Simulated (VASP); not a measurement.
# ZrCu2 (Cmcm) in VASP: single point with LDA

Aim: the single point of ZrCu2 with LDA.

Program: VASP 6.6.1. These are calculated values, not measurements. Logs are shortened: lines on timing, memory, paths and dates and some standing lists are left out, and cuts for length are marked.

### 1 The cell of the first run

The structure is orthorhombic, space group Cmcm (No. 63). The conventional cell has a = 8.543 Å, b = 4.703 Å, c = 4.655 Å, α = 90.00°, β = 90.00°, γ = 90.00°. Within 3.6 Å of Zr (site symmetry m2m) lie 10 Cu at 2.73 to 2.87 Å and 4 Zr at 3.22 to 3.40 Å. Cu (site symmetry m) has 9 Cu at 2.63 to 3.51 Å and 5 Zr at 2.73 to 2.87 Å within 3.6 Å.

### 2 Single point, LDA

Contents of INCAR:

```
ALGO = Normal
EDIFF = 1E-7
ENCUT = 520
ISIF = 2
ISMEAR = 0
LASPH = T
LCHARG = T
LELF = T
LREAL = F
LVHAR = T
LWAVE = F
NBANDS = 43
NELM = 100
PREC = Accurate
SIGMA = 0.1
```

Contents of KPOINTS:

```
k-points
0
Gamma
  10 10 8
```

Contents of POSCAR:

```
ZrCu2
1.0
    4.2716623828     -2.3514720046      0.0000000000
    4.2716623828      2.3514720046      0.0000000000
    0.0000000000      0.0000000000      4.6547071764
Zr Cu
2 4
Direct
    0.2360037706      0.7639962294      0.7500000000
    0.7639962294      0.2360037706      0.2500000000
    0.9006962062      0.4594305925      0.7500000000
    0.5405694075      0.0993037938      0.7500000000
    0.4594305925      0.9006962062      0.2500000000
    0.0993037938      0.5405694075      0.2500000000
```

Potentials or basis: VASP PAW LDA potentials, release 64 (Zr_sv, Cu).

Launch:

```sh
$ cat potpaw_LDA.64/Zr_sv/POTCAR potpaw_LDA.64/Cu/POTCAR > POTCAR
$ mpirun -np 1 vasp_std > vasp.out
```

OUTCAR:

```text
EDIFF = 1E-7
   ENCUT = 520
   ISIF = 2
   ISMEAR = 0
   LASPH = T
   LREAL = F
   NELM = 100
   PREC = Accurate

 ion  position               nearest neighbor table
   1  0.236  0.764  0.750-   3 2.73   4 2.73   3 2.75   4 2.75   6 2.80   5 2.80   6 2.80   5 2.80
                             3 2.87   4 2.87   2 3.22   2 3.22   2 3.40   2 3.40
   2  0.764  0.236  0.250-   5 2.73   6 2.73   5 2.75   6 2.75   4 2.80   3 2.80   4 2.80   3 2.80
                             6 2.87   5 2.87   1 3.22   1 3.22   1 3.40   1 3.40
   3  0.901  0.459  0.750-   6 2.63   6 2.63   4 2.64   4 2.64   1 2.73   1 2.75   2 2.80   2 2.80
                             1 2.87
   4  0.541  0.099  0.750-   5 2.63   5 2.63   3 2.64   3 2.64   1 2.73   1 2.75   2 2.80   2 2.80
                             1 2.87
   5  0.459  0.901  0.250-   4 2.63   4 2.63   6 2.64   6 2.64   2 2.73   2 2.75   1 2.80   1 2.80
                             2 2.87
   6  0.099  0.541  0.250-   3 2.63   3 2.63   5 2.64   5 2.64   2 2.73   2 2.75   1 2.80   1 2.80
                             2 2.87

  LATTYP: Found a base centered orthorhombic cell.
 ALAT       =     4.7029440092
 B/A-ratio  =     1.8165907884
 C/A-ratio  =     0.9897432687

  Lattice vectors:

 A1 = (  -4.2716623828,  -2.3514720046,   0.0000000000)
 A2 = (   4.2716623828,  -2.3514720046,   0.0000000000)
 A3 = (   0.0000000000,   0.0000000000,   4.6547071764)

Analysis of symmetry for initial positions (statically):
=====================================================================
 Subroutine PRICEL returns:
 Original cell was already a primitive cell.

 Routine SETGRP: Setting up the symmetry group for a
 base centered orthorhombic supercell.

 Subroutine GETGRP returns: Found  8 space group operations
 (whereof  4 operations were pure point group operations)
 out of a pool of  8 trial point group operations.

The static configuration has the point symmetry C_2h.
 The point group associated with its full space group is D_2h.

Analysis of symmetry for dynamics (positions and initial velocities):
=====================================================================
 Subroutine PRICEL returns:
 Original cell was already a primitive cell.

 Routine SETGRP: Setting up the symmetry group for a
 base centered orthorhombic supercell.

 Subroutine GETGRP returns: Found  8 space group operations
 (whereof  4 operations were pure point group operations)
 out of a pool of  8 trial point group operations.

The dynamic configuration has the point symmetry C_2h.
 The point group associated with its full space group is D_2h.

 Subroutine INISYM returns: Found  8 space group operations
 (whereof  4 operations are pure point group operations),
 and found     1 'primitive' translations
[... 103 lines left out ...]
   EDIFF  = 0.1E-06   stopping-criterion for ELM
   LREAL  =      F    real-space projection
   EDIFFG = 0.1E-05   stopping-criterion for IOM
   NSW    =      0    number of steps for IOM
   IBRION =     -1    ionic relax: 0-MD 1-quasi-New 2-CG
   NFREE  =      0    steps in history (QN), initial steepest desc. (CG)
   ISIF   =      2    stress and relaxation
   ISYM   =      2    0-nonsym 1-usesym 2-fastsym
   POTIM  = 0.5000    time-step for ionic-motion
   TEBEG  =    0.0;   TEEND  =   0.0 temperature during run
   PSTRESS=    0.0 pullay stress
   NELECT =      68.0000    total number of electrons
   NUPDOWN=      -1.0000    fix difference up-down
   EMIN   =  10.00;   EMAX   =-10.00  energy-range for DOS
   EFERMI =   0.00;   METHOD = LEGACY
   ISMEAR =     0;   SIGMA  =   0.10  broadening in eV -4-tet -1-fermi 0-gaus
   EFERMI_NEDOS =   21; number of points for ismear=-14 and -15
   IALGO  =     38    algorithm
   IMIX   =      4    mixing-type and parameters
     AMIX     =   0.40;   BMIX     =  1.00
     AMIX_MAG =   1.60;   BMIX_MAG =  1.00
  volume/ion in A,a.u.               =      15.59       105.17
  Fermi-wavevector in a.u.,A,eV,Ry     =   1.472170  2.781999 29.487715  2.167286
  Thomas-Fermi vector in A             =   2.587218
   LORBIT       =      0    0 simple, 1 ext, 2 COOP (PROOUT), +10 PAW based schemes
   GGA     = CA    functional components
   LHFCALC =     F    Hartree Fock is set to
   AEXX    =    0.0000 exact exchange contribution
   IVDW    =     0    specifies the selected vdW correction
   LEPSILON=     F    determine dielectric tensor
   LRPA    =     F    only Hartree local field effects (RPA)
 non-spin polarized calculation
 Gauss-broadening in eV      SIGMA  =   0.10
  energy-cutoff  :      520.00
  volume of cell :       93.51
 maximum number of plane-waves:      2548
   NGX = 19   NGY = 19   NGZ = 17

 number of electron      67.9999973 magnetization

 Free energy of the ion-electron system (eV)
  ---------------------------------------------------
  ext. energy  EPLUGINS =         0.00000000
  ---------------------------------------------------
  free energy    TOTEN  =       -37.95873426 eV

  energy without entropy =      -37.94772228  energy(sigma->0) =      -37.95322827

 E-fermi :   8.3241     XC(G=0): -12.2438

 val. band max:        8.3183803145   @ k =   0.3000   0.0000   0.0000
 cond. band min:       8.3296389699   @ k =   0.5000   0.5000   0.5000
 fundamental gap:      0.0112586554
 Fermi energy:         8.3240662316

 k-point     1 :       0.0000    0.0000    0.0000
  band No.  band energies     occupation
      1     -40.4612      2.00000
      2     -40.3915      2.00000
      3     -18.7762      2.00000
      4     -18.7662      2.00000
      5     -18.7628      2.00000
      6     -18.6932      2.00000
[... 1093 lines left out ...]
     42      11.7729      0.00000
     43      13.3064      0.00000

 [... further k-points ...]
[... 5 lines left out ...]
  --------------------------------------------------------------------------------------
  -------------------------------------------------------------------------------------
  Total       -5.9036195     -5.4065326     -5.4319359      0.0000000      0.0000000      0.0000000
  in kB     -101.1509229    -92.6339786    -93.0692315      0.0000000      0.0000000      0.0000000
  external PRESSURE =     -95.6180444 kB  Pullay stress =       0.0000000 kB

 VOLUME and BASIS-vectors are now :
 -----------------------------------------------------------------------------
  energy-cutoff  :      520.00
  volume of cell :       93.51
      direct lattice vectors                 reciprocal lattice vectors
     4.271662383 -2.351472005  0.000000000     0.117050449 -0.212632767  0.000000000
     4.271662383  2.351472005  0.000000000     0.117050449  0.212632767  0.000000000
     0.000000000  0.000000000  4.654707176     0.000000000  0.000000000  0.214836286

 POSITION                                       TOTAL-FORCE (eV/Angst)
 -----------------------------------------------------------------------------------
      4.27166      1.24156      3.49103        -0.000000     -0.048232     -0.000000
      4.27166     -1.24156      1.16368        -0.000000      0.048232      0.000000
      5.81000     -1.03762      3.49103         0.067055     -0.000593     -0.000000
      2.73332     -1.03762      3.49103        -0.067055     -0.000593     -0.000000
      5.81000      1.03762      1.16368         0.067055      0.000593      0.000000
      2.73332      1.03762      1.16368        -0.067055      0.000593      0.000000
 -----------------------------------------------------------------------------------
    total drift:                                0.000000     -0.000000      0.000000

  FREE ENERGIE OF THE ION-ELECTRON SYSTEM (eV)
  ---------------------------------------------------
  free  energy   TOTEN  =       -37.9587342631 eV

  energy  without entropy=      -37.9477222761  energy(sigma->0) =      -37.95322827
```

Run time: 15 min. Hardware: 1 thread of Intel Xeon Platinum 8259CL at 2.50GHz (Skylake/Cascade Lake), shared host; peak memory 0.54 GiB.

Results:

- Free energy: -37.9587 eV
- Pressure: -9.6 GPa
- Largest force: 0.067 eV/Å
- Band gap on the k mesh: zero (bands 34 and 35 overlap by 0.24 eV)

Forces in eV/Å, atoms in the order of the input:
```
Zr   0.000 -0.048  0.000
Zr   0.000  0.048  0.000
Cu   0.067 -0.001  0.000
Cu  -0.067 -0.001  0.000
Cu   0.067  0.001  0.000
Cu  -0.067  0.001  0.000
```

Stress tensor (GPa, compression positive):
```
-10.12   0.00   0.00
  0.00  -9.26   0.00
  0.00   0.00  -9.31
```

Caveat: the cell stands under tension.
